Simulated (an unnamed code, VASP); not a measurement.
# Cross-check of Sn2OF2 (C2/m) between VASP and the unnamed code

Aim: how closely do two programs agree when they are given the same cell, functional and k mesh? The two relaxations start from unlike cells of this crystal (the structure described is the unnamed code's start), so only their ends are compared.

Calculated with the unnamed code; plane waves, with VASP 6.6.1 beside it; LDA.

**1. Starting point**

Symmetry: C2/m, No. 12, monoclinic system. Conventional cell: a = 9.271 Å, b = 7.958 Å, c = 5.069 Å, α = 90.00°, β = 97.26°, γ = 90.00°. Nearest to Sn lie 2 O at 2.11 Å and 2 F at 2.36 Å. Nearest to Sn lie 1 O at 2.07 Å and 2 F at 2.15 Å. Nearest to O lie 3 Sn at 2.07 to 2.11 Å. Nearest to F lie 2 Sn at 2.15 to 2.36 Å. Farther neighbours and most contacts between anions are not listed.

**2. VASP: relaxation of cell and atoms, LDA**

The relaxed volume is the usual yardstick between codes: in a stiff, nearly cubic crystal its relative difference is about their pressure difference at one cell divided by the bulk modulus.

Lines of VASP's logs that name or quote its potential files are left out.

Input file INCAR:

```
SYSTEM = Sn2OF2
PREC = Accurate
ENCUT = 600
EDIFF = 1E-07
NELM = 120
ISMEAR = -1
SIGMA = 0.01
LREAL = .FALSE.
ALGO = Normal
GGA = PW92
NBANDS = 59
LORBIT = 11
LWAVE = .FALSE.
LCHARG = .FALSE.
ISIF = 3
IBRION = 2
NSW = 80
EDIFFG = -0.005
LASPH = .TRUE.
GGA_COMPAT = .FALSE.
NELMIN = 4
EFERMI = MIDGAP
KPAR = 2
```

Input file POSCAR:

```
Sn2OF2
1.0
    4.4763037313     -3.7798205415     -0.0444089489
    4.4763037313      3.7798205415     -0.0444089489
   -0.6669962065      0.0000000000      4.9856575406
Sn O F
4 2 4
Direct
    0.2832234112      0.7167765888      0.5000000000
    0.7167765888      0.2832234112      0.5000000000
    0.2043907188      0.2043907188      0.0106649980
    0.7956092812      0.7956092812      0.9893350020
    0.3886728622      0.3886728622      0.3033568571
    0.6113271378      0.6113271378      0.6966431429
    0.8678535921      0.4848312805      0.2046872277
    0.1321464079      0.5151687195      0.7953127723
    0.4848312805      0.8678535921      0.2046872277
    0.5151687195      0.1321464079      0.7953127723
```

Input file KPOINTS:

```
Automatic mesh
0
Gamma
5 5 5
0 0 0
```

PAW data sets: Sn_d, O and F (LDA family, release 64).

Command:

```bash
mpirun -np 2 vasp_std
```

Numbers of over 12 decimals in the logs are rounded to 6 here.

The program printed:

```text
[banner, memory and clock lines left out]
running    2 mpi-ranks, on    1 nodes
 distrk:  each k-point on    1 cores,    2 groups
 distr:  one band on    1 cores,    1 groups

 POSCAR found type information on POSCAR SnO F
 POSCAR found :  3 types and      10 ions
|                                                                             |
|               ----> ADVICE to this user running VASP <----                  |
|                                                                             |
|     You enforced a specific xc type in the INCAR file but a different       |
|     [... a line on the potential file left out ...]
|     I HOPE YOU KNOW WHAT YOU ARE DOING!                                     |
|                                                                             |

 LDA part: xc-table for (Slater(with rela. corr.)+PW92), standard interpolation
 POSCAR, INCAR and KPOINTS ok, starting setup
 FFT: planning ... GRIDC
 FFT: planning ... GRID_SOFT
 FFT: planning ... GRID
 WAVECAR not read
 entering main loop
       N       E                     dE             d eps       ncg     rms          rms(c)
DAV:   1     0.149140399202E+04    0.14914E+04   -0.49110E+04  5159   0.264E+03
DAV:   2     0.263757776667E+03   -0.12276E+04   -0.11696E+04  4754   0.786E+02
DAV:   3    -0.348191061225E+02   -0.29858E+03   -0.28435E+03  4993   0.285E+02
DAV:   4    -0.632067349268E+02   -0.28388E+02   -0.27864E+02  5452   0.920E+01
DAV:   5    -0.642112629628E+02   -0.10045E+01   -0.99885E+00  5196   0.182E+01    0.154E+01
DAV:   6    -0.575924506635E+02    0.66188E+01   -0.24871E+01  7023   0.381E+01    0.604E+00
DAV:   7    -0.576305412768E+02   -0.38091E-01   -0.33441E+00  4897   0.778E+00    0.351E+00
DAV:   8    -0.575553291964E+02    0.75212E-01   -0.76204E-01  6545   0.510E+00    0.134E+00
DAV:   9    -0.575111960019E+02    0.44133E-01   -0.10555E-01  6636   0.289E+00    0.368E-01
DAV:  10    -0.575136925487E+02   -0.24965E-02   -0.41603E-02  5308   0.926E-01    0.211E-01
DAV:  11    -0.575136263814E+02    0.66167E-04   -0.37846E-03  6302   0.465E-01    0.857E-02
DAV:  12    -0.575135848849E+02    0.41497E-04   -0.56082E-04  5794   0.172E-01    0.395E-02
DAV:  13    -0.575135803420E+02    0.45429E-05   -0.16089E-04  6316   0.638E-02    0.126E-02
DAV:  14    -0.575135817955E+02   -0.14536E-05   -0.22045E-05  5740   0.272E-02    0.815E-03
DAV:  15    -0.575135808383E+02    0.95729E-06   -0.51549E-06  5804   0.175E-02    0.252E-03
DAV:  16    -0.575135808470E+02   -0.87166E-08   -0.45672E-07  4319   0.416E-03
   1 F= -.57513581E+02 E0= -.57513581E+02  d E =-.575136E+02
[...]
2 F= -.57513611E+02 E0= -.57513611E+02  d E =-.303979E-04
[...]
3 F= -.57513611E+02 E0= -.57513611E+02  d E =-.303927E-04
[...]
4 F= -.57513629E+02 E0= -.57513629E+02  d E =-.176693E-04
[...]
5 F= -.57513629E+02 E0= -.57513629E+02  d E =-.177007E-04
 curvature:  -0.81 expect dE=-0.797E-05 dE for cont linesearch -0.161E-07
 trial: gam= 0.19453 g(F)=  0.591E-05 g(S)=  0.388E-05 ort = 0.102E-05 (trialstep = 0.100E+01)
 search vector abs. value=  0.122E-04
 bond charge predicted
       N       E                     dE             d eps       ncg     rms          rms(c)
DAV:   1    -0.575136346023E+02   -0.56622E-05   -0.28213E-03  5049   0.253E-01    0.191E-02
DAV:   2    -0.575136392504E+02   -0.46480E-05   -0.99055E-05  6146   0.742E-02    0.104E-02
DAV:   3    -0.575136372380E+02    0.20124E-05   -0.34630E-06  6874   0.150E-02    0.481E-03
DAV:   4    -0.575136367969E+02    0.44112E-06   -0.11070E-06  5917   0.889E-03    0.117E-03
DAV:   5    -0.575136368020E+02   -0.50713E-08   -0.35765E-07  3922   0.459E-03
   6 F= -.57513637E+02 E0= -.57513637E+02  d E =-.786162E-05
 trial-energy change:   -0.000008  1 .order   -0.000008   -0.000010   -0.000006
 step:   2.2284(harm=  2.2284)  dis= 0.00078  next Energy=   -57.513640 (dE=-0.111E-04)
 reached required accuracy - stopping structural energy minimisation
```

From OUTCAR (step 2):

```text
ion  position               nearest neighbor table
   1  0.283  0.717  0.500-   5 2.09   6 2.09   8 2.32   9 2.32   2 3.28   3 3.63   4 3.63   4 3.73
                             3 3.73
   2  0.717  0.283  0.500-   5 2.09   6 2.09   7 2.32  10 2.32   1 3.28   3 3.63   4 3.63   4 3.73
                             3 3.73
   3  0.204  0.204  0.011-   5 2.05   8 2.18  10 2.18   9 2.55   7 2.55   1 3.63   2 3.63   4 3.65
                             2 3.73   1 3.73
   4  0.796  0.796  0.989-   6 2.05   7 2.18   9 2.18   8 2.55  10 2.55   2 3.63   1 3.63   3 3.65
                             2 3.73   1 3.73
   5  0.389  0.389  0.303-   3 2.05   2 2.09   1 2.09
   6  0.611  0.611  0.697-   4 2.05   2 2.09   1 2.09
   7  0.868  0.485  0.205-   4 2.18   2 2.32   3 2.55
   8  0.132  0.515  0.795-   3 2.18   1 2.32   4 2.55
   9  0.485  0.868  0.205-   4 2.18   1 2.32   3 2.55
  10  0.515  0.132  0.795-   3 2.18   2 2.32   4 2.55

  LATTYP: Found a base centered monoclinic cell.
 ALAT       =     8.9530480284
 B/A-ratio  =     0.8443650765
 C/A-ratio  =     0.5618283329
 COS(beta)  =    -0.1424278956

 Subroutine GETGRP returns: Found  4 space group operations
 (whereof  4 operations were pure point group operations)

The static configuration has the point symmetry C_2h.

 Found     39 irreducible k-points:

   k-points           NKPTS =     39   k-points in BZ     NKDIM =     39   number of bands    NBANDS=     59

   dimension x,y,z NGX =    48 NGY =   48 NGZ =   40
   dimension x,y,z NGXF=    96 NGYF=   96 NGZF=   80

   ENCUT  =  600.0 eV  44.10 Ry    6.64 a.u.  11.70 11.70 10.05*2*pi/ulx,y,z

   NELECT =      96.0000    total number of electrons

 k-points in reciprocal lattice and weights: Automatic mesh
   0.00000000  0.00000000  0.00000000       0.008
   0.20000000  0.00000000 -0.00000000       0.032
   0.40000000  0.00000000  0.00000000       0.032
   0.20000000  0.20000000 -0.00000000       0.016
   0.40000000  0.20000000  0.00000000       0.032
  -0.40000000  0.20000000  0.00000000       0.032
  -0.20000000  0.20000000  0.00000000       0.016
   0.40000000  0.40000000  0.00000000       0.016
  -0.40000000  0.40000000  0.00000000       0.016
[...]
-0.20000000 -0.40000000  0.40000000       0.032
  -0.20000000 -0.20000000  0.40000000       0.016

 average (electrostatic) potential at core
       1-101.3281       2-101.3281       3-101.3973       4-101.3973       5 -71.4063
       6 -71.4063       7 -74.7835       8 -74.7835       9 -74.7835      10 -74.7835

 E-fermi :   5.4330

 k-point     1 :       0.0000    0.0000    0.0000
  band No.  band energies     occupation
    ...
     44       1.9938      2.00000
     45       2.2437      2.00000
     46       4.0371      2.00000
     47       4.0658      2.00000
     48       4.1050      2.00000
     49       6.4254      0.00000
     50       7.3716      0.00000
     51       7.8986      0.00000
     52       8.5278      0.00000
     53       9.6881      0.00000
    ...

 k-point     2 :       0.2000    0.0000   -0.0000
  band No.  band energies     occupation
    ...
     44       1.9895      2.00000
     45       2.2274      2.00000
     46       3.4262      2.00000
     47       4.0753      2.00000
     48       4.2291      2.00000
     49       6.5419      0.00000
     50       7.5936      0.00000
     51       8.1816      0.00000
     52       8.6853      0.00000
     53       9.3030      0.00000
    ...

 k-point     3 :       0.4000    0.0000    0.0000
  band No.  band energies     occupation
    ...
     44       1.9746      2.00000
     45       2.2051      2.00000
     46       2.4009      2.00000
     47       4.0861      2.00000
     48       4.2969      2.00000
     49       7.0462      0.00000
     50       7.4434      0.00000
     51       8.4053      0.00000
     52       8.6713      0.00000
     53       9.4113      0.00000
    ...

  Total        0.0078617      0.0109926     -0.0041213      0.0000000      0.0000000      0.0093364
  in kB        0.0746904      0.1044355     -0.0391545      0.0000000      0.0000000      0.0887012
  external PRESSURE =       0.0466571 kB  Pullay stress =       0.0000000 kB

  energy-cutoff  :      600.00
  volume of cell :      168.64
      direct lattice vectors                 reciprocal lattice vectors
     4.479329550 -3.780424680 -0.045479804     0.111776033 -0.132260273  0.014988828
     4.479329550  3.780424680 -0.045479804     0.111776033  0.132260273  0.014988828
    -0.668634665  0.000000000  4.986202349     0.002039048  0.000000000  0.200826863

 POSITION                                       TOTAL-FORCE (eV/Angst)
 -----------------------------------------------------------------------------------
      4.14501      1.63881      2.44762         0.000000      0.001455     -0.000000
      4.14501     -1.63881      2.44762         0.000000     -0.001455     -0.000000
      1.82496      0.00000      0.03418         0.001602      0.000000     -0.002943
      6.46506      0.00000      4.86106        -0.001602      0.000000      0.002943
      3.27915      0.00000      1.47775        -0.000008      0.000000      0.000534
      5.01087      0.00000      3.41749         0.000008      0.000000     -0.000534
      5.92233     -1.44849      0.95873        -0.001777     -0.001617     -0.000211
      2.36769      1.44849      3.93651         0.001777      0.001617      0.000211
      5.92233      1.44849      0.95873        -0.001777      0.001617     -0.000211
      2.36769     -1.44849      3.93651         0.001777     -0.001617      0.000211
 -----------------------------------------------------------------------------------
    total drift:                               -0.000000      0.000000     -0.000000

  FREE ENERGIE OF THE ION-ELECTRON SYSTEM (eV)
  ---------------------------------------------------
  free  energy   TOTEN  =       -57.5136368020 eV

  energy  without entropy=      -57.5136368020  energy(sigma->0) =      -57.51363680

 reached required accuracy - stopping structural energy minimisation

 total charge
# of ion       s       p       d       tot
------------------------------------------
    1        1.314   0.752  10.079  12.146
    2        1.314   0.752  10.079  12.146
    3        1.340   0.705  10.079  12.124
    4        1.340   0.705  10.079  12.124
    5        1.553   3.467   0.000   5.020
    6        1.553   3.467   0.000   5.020
    7        1.734   4.318   0.000   6.052
    8        1.734   4.318   0.000   6.052
    9        1.734   4.318   0.000   6.052
   10        1.734   4.318   0.000   6.052
--------------------------------------------------
tot         15.352  27.121  40.316  82.789

[... 3 further parts left out ...]
```

The run keeps the 4 symmetry operations of its start, so it cannot find a distortion of lower symmetry.

(Part 1 of 2 ends here.)

[Lines on the potential files, build, host, timing and source positions are cut from VASP's logs without a mark.]

[Logs are printed without paths, hosts, clocks, repeated set-up lines and the standing remarks that a program may print on its own settings, such as how far it seeks lower states.]

[Hosts, paths, dates, database ids (printed as entryN), source tags and the programs' standing remarks are cut or masked in the printed files.]

[VASP runs that did not converge can be left out without a line of their own.]
